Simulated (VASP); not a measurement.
# BaAu2 (P6/mmm) in VASP: a series of runs

The runs below take BaAu2 through single point, with PBE+D3(BJ).

Everything below comes from runs of VASP 6.6.1. Logs are shortened: lines on timing, memory, paths and dates and some standing lists are left out, and cuts for length are marked.

## 1. Starting point

The structure is hexagonal, space group P6/mmm (No. 191). Conventional cell: a = 4.838 Å, b = 4.838 Å, c = 4.070 Å, α = 90.00°, β = 90.00°, γ = 120.00°. Around Ba (site symmetry 6/mmm) lie 12 Au at 3.46 Å. Au (site symmetry -6m2) has 3 Au at 2.79 Å as nearest neighbours.

The cell comes from a database or a generator and needn't be the stable form of this composition.

## 2. Single point, PBE+D3(BJ)

Contents of INCAR:

```
SYSTEM = BaAu2
ALGO = Fast ; EDIFF = 1E-7
ENCUT = 520 ; GGA = PE
ISIF = 2 ; ISMEAR = 0
IVDW = 12 ; LASPH = .True.
LCHARG = .False. ; LREAL = .False.
LWAVE = .False. ; NBANDS = 23
NELM = 100 ; PREC = Accurate
SIGMA = 0.1
```

Contents of KPOINTS:

```
k-points
0
Gamma
  12 12 12
  0 0 0
```

Contents of POSCAR:

```
BaAu2
1.0
    4.8382557415      0.0000000000      0.0000000000
   -2.4191278707      4.1900523821      0.0000000000
    0.0000000000      0.0000000000      4.0704353231
Ba Au
1 2
Direct
    0.0000000000      0.0000000000      0.0000000000
    0.6666666667      0.3333333333      0.5000000000
    0.3333333333      0.6666666667      0.5000000000
```

Potentials or basis: VASP PAW PBE potentials, release 64 (Ba_sv, Au).

Started as:

```bash
$ cat potpaw_PBE.64/Ba_sv/POTCAR potpaw_PBE.64/Au/POTCAR > POTCAR
$ mpirun -np 1 vasp_std > vasp.out
```

OUTCAR:

```text
SYSTEM = BaAu2
   EDIFF = 1E-7
   ENCUT = 520
   GGA = PE
   ISIF = 2
   ISMEAR = 0
   IVDW = 12
   LASPH = .True.
   LREAL = .False.
   NELM = 100
   PREC = Accurate
 IVDW          = 12

 ion  position               nearest neighbor table
   1  0.000  0.000  0.000-   2 3.46   3 3.46   2 3.46   3 3.46   3 3.46   3 3.46   2 3.46   2 3.46
                             2 3.46   2 3.46   3 3.46   3 3.46
   2  0.667  0.333  0.500-   3 2.79   3 2.79   3 2.79   1 3.46   1 3.46   1 3.46   1 3.46   1 3.46
                             1 3.46
   3  0.333  0.667  0.500-   2 2.79   2 2.79   2 2.79   1 3.46   1 3.46   1 3.46   1 3.46   1 3.46
                             1 3.46

  LATTYP: Found a hexagonal cell.
 ALAT       =     4.8382557415
 C/A-ratio  =     0.8413022255

  Lattice vectors:

 A1 = (   4.8382557415,   0.0000000000,   0.0000000000)
 A2 = (  -2.4191278707,   4.1900523821,   0.0000000000)
 A3 = (   0.0000000000,   0.0000000000,   4.0704353231)

Analysis of symmetry for initial positions (statically):
=====================================================================
 Subroutine PRICEL returns:
 Original cell was already a primitive cell.

 Routine SETGRP: Setting up the symmetry group for a
 hexagonal supercell.

 Subroutine GETGRP returns: Found 24 space group operations
 (whereof 24 operations were pure point group operations)
 out of a pool of 24 trial point group operations.

The static configuration has the point symmetry D_6h.

Analysis of symmetry for dynamics (positions and initial velocities):
=====================================================================
 Subroutine PRICEL returns:
 Original cell was already a primitive cell.

 Routine SETGRP: Setting up the symmetry group for a
 hexagonal supercell.

 Subroutine GETGRP returns: Found 24 space group operations
 (whereof 24 operations were pure point group operations)
 out of a pool of 24 trial point group operations.

The dynamic configuration has the point symmetry D_6h.

 Subroutine INISYM returns: Found 24 space group operations
 (whereof 24 operations are pure point group operations),
 and found     1 'primitive' translations

----------------------------------------------------------------------------------------

                                     Primitive cell

  volume of cell :      82.5181

  direct lattice vectors                    reciprocal lattice vectors
     4.838255742  0.000000000  0.000000000     0.206686057  0.119330250  0.000000000
    -2.419127871  4.190052382  0.000000000     0.000000000  0.238660501  0.000000000
     0.000000000  0.000000000  4.070435323     0.000000000  0.000000000  0.245673969

  length of vectors
     4.838255742  4.838255741  4.070435323     0.238660501  0.238660501  0.245673969

  position of ions in fractional coordinates (direct lattice)
     0.000000000  0.000000000  0.000000000
     0.666666667  0.333333333  0.500000000
     0.333333333  0.666666667  0.500000000

  ion indices of the primitive-cell ions
   primitive index   ion index
                 1           1
                 2           2
                 3           3

----------------------------------------------------------------------------------------

 KPOINTS: k-points

Automatic generation of k-mesh.
 Grid dimensions read from file:
 generate k-points for:   12   12   12

 Generating k-lattice:

  Cartesian coordinates                     Fractional coordinates (reciprocal lattice)
     0.017223838  0.009944188  0.000000000     0.083333333  0.000000000  0.000000000
     0.000000000  0.019888375  0.000000000     0.000000000  0.083333333  0.000000000
     0.000000000  0.000000000  0.020472831     0.000000000  0.000000000  0.083333333

  Length of vectors
     0.019888375  0.019888375  0.020472831

  Shift w.r.t. Gamma in fractional coordinates (k-lattice)
     0.000000000  0.000000000  0.000000000

 Subroutine IBZKPT returns following result:
 ===========================================

 Found    133 irreducible k-points:

 Following reciprocal coordinates:
            Coordinates               Weight
  0.000000  0.000000  0.000000      1.000000
  0.083333  0.000000  0.000000      6.000000
  0.166667 -0.000000  0.000000      6.000000
  0.250000 -0.000000  0.000000      6.000000
  0.333333  0.000000  0.000000      6.000000
  0.416667  0.000000  0.000000      6.000000
[... 16 lines left out ...]
  0.250000 -0.000000  0.083333     12.000000
  0.333333  0.000000  0.083333     12.000000
 [... further k-points ...]
   k-points           NKPTS =    133   k-points in BZ     NKDIM =    133   number of bands    NBANDS=     23
   number of dos      NEDOS =    301   number of ions     NIONS =      3
   total plane-waves  NPLWV =  38880
   dimension x,y,z NGX =    36 NGY =   36 NGZ =   30
   dimension x,y,z NGXF=    72 NGYF=   72 NGZF=   60
   ions per type =               1   2
   NGX,Y,Z   is equivalent  to a cutoff of  12.37, 12.37, 12.25 a.u.
   NGXF,Y,Z  is equivalent  to a cutoff of  24.74, 24.74, 24.51 a.u.
 SYSTEM =  BaAu2
   PREC   = accura    normal or accurate (medium, high low for compatibility)
   ISTART =      0    job   : 0-new  1-cont  2-samecut
   ICHARG =      2    charge: 1-file 2-atom 10-const
   ISPIN  =      1    spin polarized calculation?
   LNONCOLLINEAR =      F non collinear calculations
   LSORBIT =      F    spin-orbit coupling
   LASPH  =      T    aspherical Exc in radial PAW
   ENCUT  =  520.0 eV  38.22 Ry    6.18 a.u.   9.00  9.00  7.57*2*pi/ulx,y,z
   NELM   =    100;   NELMIN=  2; NELMDL= -5     # of ELM steps
   EDIFF  = 0.1E-06   stopping-criterion for ELM
   LREAL  =      F    real-space projection
   EDIFFG = 0.1E-05   stopping-criterion for IOM
   NSW    =      0    number of steps for IOM
   IBRION =     -1    ionic relax: 0-MD 1-quasi-New 2-CG
   NFREE  =      0    steps in history (QN), initial steepest desc. (CG)
   ISIF   =      2    stress and relaxation
   ISYM   =      2    0-nonsym 1-usesym 2-fastsym
   POTIM  = 0.5000    time-step for ionic-motion
   TEBEG  =    0.0;   TEEND  =   0.0 temperature during run
   PSTRESS=    0.0 pullay stress
   NELECT =      32.0000    total number of electrons
   NUPDOWN=      -1.0000    fix difference up-down
   EMIN   =  10.00;   EMAX   =-10.00  energy-range for DOS
   EFERMI =   0.00;   METHOD = LEGACY
   ISMEAR =     0;   SIGMA  =   0.10  broadening in eV -4-tet -1-fermi 0-gaus
   EFERMI_NEDOS =   21; number of points for ismear=-14 and -15
   IALGO  =     68    algorithm
   IMIX   =      4    mixing-type and parameters
     AMIX     =   0.40;   BMIX     =  1.00
     AMIX_MAG =   1.60;   BMIX_MAG =  1.00
  volume/ion in A,a.u.               =      27.51       185.62
  Fermi-wavevector in a.u.,A,eV,Ry     =   1.193828  2.256008 19.391369  1.425225
  Thomas-Fermi vector in A             =   2.329833
   LORBIT       =      0    0 simple, 1 ext, 2 COOP (PROOUT), +10 PAW based schemes
   GGA     = PE    functional components
   LHFCALC =     F    Hartree Fock is set to
   AEXX    =    0.0000 exact exchange contribution
   IVDW    =    12    specifies the selected vdW correction
   LEPSILON=     F    determine dielectric tensor
   LRPA    =     F    only Hartree local field effects (RPA)
 non-spin polarized calculation
 RMM-DIIS sequential band-by-band and
 Gauss-broadening in eV      SIGMA  =   0.10
  energy-cutoff  :      520.00
  volume of cell :       82.52
 maximum number of plane-waves:      2245
 NGX is ok and might be reduce to    36
   NGX = 17   NGY = 17   NGZ = 15

 number of electron      31.9999995 magnetization

 Free energy of the ion-electron system (eV)
  ---------------------------------------------------
  ext. energy  EPLUGINS =         0.00000000
  ---------------------------------------------------
  free energy    TOTEN  =       -10.52800332 eV

  energy without entropy =      -10.52492102  energy(sigma->0) =      -10.52646217

 E-fermi :   5.2382     XC(G=0): -10.1143

 val. band max:        5.2352444700   @ k =   0.1667  -0.0000   0.0000
 cond. band min:       5.2776866415   @ k =   0.2500   0.0833   0.4167
 fundamental gap:      0.0424421714
 Fermi energy:         5.2381672928

 k-point     1 :       0.0000    0.0000    0.0000
  band No.  band energies     occupation
      1     -22.7954      2.00000
      2      -8.0067      2.00000
      3      -8.0067      2.00000
      4      -7.8157      2.00000
      5      -1.6355      2.00000
      6       0.2153      2.00000
[... 15 lines left out ...]
     22      10.1898      0.00000
     23      12.9745      0.00000

 k-point     2 :       0.0833    0.0000    0.0000
  band No.  band energies     occupation
      1     -22.7945      2.00000
      2      -8.0275      2.00000
      3      -8.0090      2.00000
      4      -7.8159      2.00000
      5      -1.5441      2.00000
      6       0.2437      2.00000
[... 15 lines left out ...]
     22      10.7643      0.00000
     23      12.1396      0.00000

 k-point     3 :       0.1667   -0.0000    0.0000
  band No.  band energies     occupation
      1     -22.7920      2.00000
      2      -8.0824      2.00000
      3      -8.0154      2.00000
      4      -7.8165      2.00000
      5      -1.2862      2.00000
      6       0.2966      2.00000
[... 15 lines left out ...]
     22      11.1440      0.00000
     23      11.5468      0.00000

 k-point     4 :       0.2500   -0.0000    0.0000
  band No.  band energies     occupation
      1     -22.7887      2.00000
      2      -8.1535      2.00000
      3      -8.0241      2.00000
      4      -7.8174      2.00000
      5      -0.9115      2.00000
      6       0.0956      2.00000
[... 15 lines left out ...]
     22      10.5204      0.00000
     23      10.7764      0.00000

 k-point     5 :       0.3333    0.0000    0.0000
  band No.  band energies     occupation
      1     -22.7853      2.00000
      2      -8.2205      2.00000
      3      -8.0327      2.00000
      4      -7.8184      2.00000
      5      -0.5193      2.00000
      6      -0.0969      2.00000
[... 15 lines left out ...]
     22      10.3201      0.00000
     23      11.5078      0.00000

 k-point     6 :       0.4167    0.0000    0.0000
  band No.  band energies     occupation
      1     -22.7828      2.00000
      2      -8.2673      2.00000
      3      -8.0390      2.00000
      4      -7.8192      2.00000
      5      -0.3656      2.00000
      6      -0.0659      2.00000
[... 15 lines left out ...]
     22      10.3525      0.00000
     23      12.1634      0.00000

 k-point     7 :       0.5000   -0.0000    0.0000
  band No.  band energies     occupation
      1     -22.7819      2.00000
      2      -8.2840      2.00000
      3      -8.0414      2.00000
      4      -7.8195      2.00000
      5      -0.3881      2.00000
      6       0.0295      2.00000
[... 353 lines left out ...]
     22       9.9803      0.00000
     23      13.3213      0.00000

 k-point    21 :       0.0833    0.0000    0.0833
  band No.  band energies     occupation
      1     -22.7913      2.00000
      2      -8.0221      2.00000
      3      -8.0038      2.00000
      4      -7.8708      2.00000
      5      -1.4667      2.00000
      6       0.2922      2.00000
[... 15 lines left out ...]
     22      10.4163      0.00000
     23      12.4014      0.00000

 k-point    22 :       0.1667   -0.0000    0.0833
  band No.  band energies     occupation
      1     -22.7888      2.00000
      2      -8.0763      2.00000
      3      -8.0106      2.00000
      4      -7.8686      2.00000
      5      -1.2272      2.00000
      6       0.3203      2.00000
[... 15 lines left out ...]
     22      10.9938      0.00000
     23      11.5889      0.00000

 k-point    23 :       0.2500   -0.0000    0.0833
  band No.  band energies     occupation
      1     -22.7855      2.00000
      2      -8.1457      2.00000
      3      -8.0198      2.00000
      4      -7.8668      2.00000
      5      -0.8825      2.00000
      6       0.1068      2.00000
[... 15 lines left out ...]
     22      10.6549      0.00000
     23      11.3051      0.00000

 k-point    24 :       0.3333    0.0000    0.0833
  band No.  band energies     occupation
      1     -22.7822      2.00000
      2      -8.2111      2.00000
      3      -8.0290      2.00000
      4      -7.8655      2.00000
      5      -0.5266      2.00000
      6      -0.0745      2.00000
[... 15 lines left out ...]
     22      10.9150      0.00000
     23      11.3095      0.00000

 [... further k-points ...]

------------------------ aborting loop because EDIFF is reached ----------------------------------------

 Edisp (eV)   -1.27039

 E8    (eV) :    -0.6286

  FORCE on cell =-STRESS in cart. coord.  units (eV):
  Direction    XX          YY          ZZ          XY          YZ          ZX
  --------------------------------------------------------------------------------------
  -------------------------------------------------------------------------------------
  Total       0.20421     0.20421     0.27858     0.00000    -0.00000     0.00000
  in kB       3.96491     3.96491     5.40893     0.00000    -0.00000     0.00000
  external pressure =        4.45 kB  Pullay stress =        0.00 kB

 VOLUME and BASIS-vectors are now :
 -----------------------------------------------------------------------------
  energy-cutoff  :      520.00
  volume of cell :       82.52
      direct lattice vectors                 reciprocal lattice vectors
     4.838255742  0.000000000  0.000000000     0.206686057  0.119330250  0.000000000
    -2.419127871  4.190052382  0.000000000     0.000000000  0.238660501  0.000000000
     0.000000000  0.000000000  4.070435323     0.000000000  0.000000000  0.245673969

 POSITION                                       TOTAL-FORCE (eV/Angst)
 -----------------------------------------------------------------------------------
      0.00000      0.00000      0.00000        -0.000000      0.000000      0.000000
      2.41913      1.39668      2.03522        -0.000000      0.000000      0.000000
     -0.00000      2.79337      2.03522         0.000000      0.000000      0.000000
 -----------------------------------------------------------------------------------
    total drift:                                0.000000     -0.000000     -0.000000

  FREE ENERGIE OF THE ION-ELECTRON SYSTEM (eV)
  ---------------------------------------------------
  free  energy   TOTEN  =       -11.7983889048 eV

  energy  without entropy=      -11.7953066098  energy(sigma->0) =      -11.79684776
```

Wall time 2.5 min (1 thread of Intel Xeon Platinum 8488C (Sapphire Rapids), shared host); peak memory 0.37 GiB.

What came out:

* Free energy: -11.7984 eV
* Pressure: 0.4 GPa
* Band gap on the k mesh: none (metal or under the smearing width)
* Dispersion energy per atom: -0.423 eV

Stress tensor (GPa, compression positive):
```
0.40 0.00 0.00
0.00 0.40 0.00
0.00 0.00 0.54
```

Levels at points of the mesh, in eV from the Fermi level:
```csv
k point,band 12,band 13,band 14,band 15,band 16,band 17,band 18,band 19,band 20,band 21
"(0.00, 0.00, 0.00)",-4.09,-3.81,-3.50,-3.50,0.89,0.89,1.68,2.86,4.13,4.95
"(0.50, 0.00, 0.00)",-3.76,-3.41,-3.21,-3.04,-1.98,1.75,1.84,2.65,4.29,4.30
"(0.00, 0.00, 0.50)",-3.34,-3.34,-3.30,-3.17,-1.81,3.32,3.32,3.84,3.84,4.25
"(0.50, 0.00, 0.50)",-3.43,-3.36,-2.97,-2.27,-1.48,-0.05,0.37,1.43,4.92,5.52
```

Caveat: pairwise dispersion overbinds metals, which lowers pressure and volume. The run has no spin-orbit coupling, so splittings on Au, Ba are missing.

## 3. Single point, PBE+D3(BJ)

This run uses another cell than the first one, of 28.74 Å³/atom, 1.045 times its volume.

Contents of INCAR:

```
ALGO = Normal
EDIFF = 1E-7
ENCUT = 520
GGA = PE
ISIF = 2
ISMEAR = 0
IVDW = 12
LASPH = T
LCHARG = T
LELF = T
LREAL = F
LVHAR = T
LWAVE = F
NBANDS = 23
NELM = 60
PREC = Accurate
SIGMA = 0.1
```

Contents of KPOINTS:

```
k-points
0
Gamma
  6 6 4
```

Contents of POSCAR:

```
BaAu2
1.0
    4.8604297600      0.0000000000      0.0000000000
   -2.4302148800      4.2092557000      0.0000000000
    0.0000000000      0.0000000000      4.2140550600
Ba Au
1 2
Direct
    0.0000000000      0.0000000000      0.0000000000
    0.6666666900      0.3333333400      0.5000000000
    0.3333333400      0.6666666900      0.5000000000
```

Potentials or basis: VASP PAW PBE potentials, release 64 (Ba_sv, Au).

Started as:

```bash
$ cat potpaw_PBE.64/Ba_sv/POTCAR potpaw_PBE.64/Au/POTCAR > POTCAR
$ mpirun -np 1 vasp_std > vasp.out
```

Wall time 15 s (1 thread of Intel Xeon 6975P-C (Granite Rapids), shared host); peak memory 0.22 GiB.

The run converged. Its results:

- Free energy: -11.7761 eV
- Pressure: -1.3 GPa
- Band gap on the k mesh: none (metal or under the smearing width)
- Dispersion energy per atom: -0.404 eV

Stress tensor (GPa, compression positive):
```
-1.19  0.00  0.00
 0.00 -1.19  0.00
 0.00  0.00 -1.66
```

Levels at points of the mesh, in eV from the Fermi level:
```csv
k point,band 13,band 14,band 15,band 16,band 17,band 18,band 19,band 20
"(0.00, 0.00, 0.00)",-3.77,-3.52,-3.52,0.93,0.93,1.64,2.82,3.62
"(0.50, 0.00, 0.00)",-3.40,-3.24,-3.03,-2.04,1.71,1.74,2.30,4.17
"(0.00, 0.00, 0.50)",-3.37,-3.37,-3.26,-1.85,3.22,3.22,3.56,3.56
"(0.50, 0.00, 0.50)",-3.36,-2.97,-2.29,-1.68,-0.01,0.30,1.30,4.71
```

Caveat: the k mesh is coarse (spacing up to 0.37 Å⁻¹), so the values aren't converged; pairwise dispersion overbinds metals, which lowers pressure and volume.
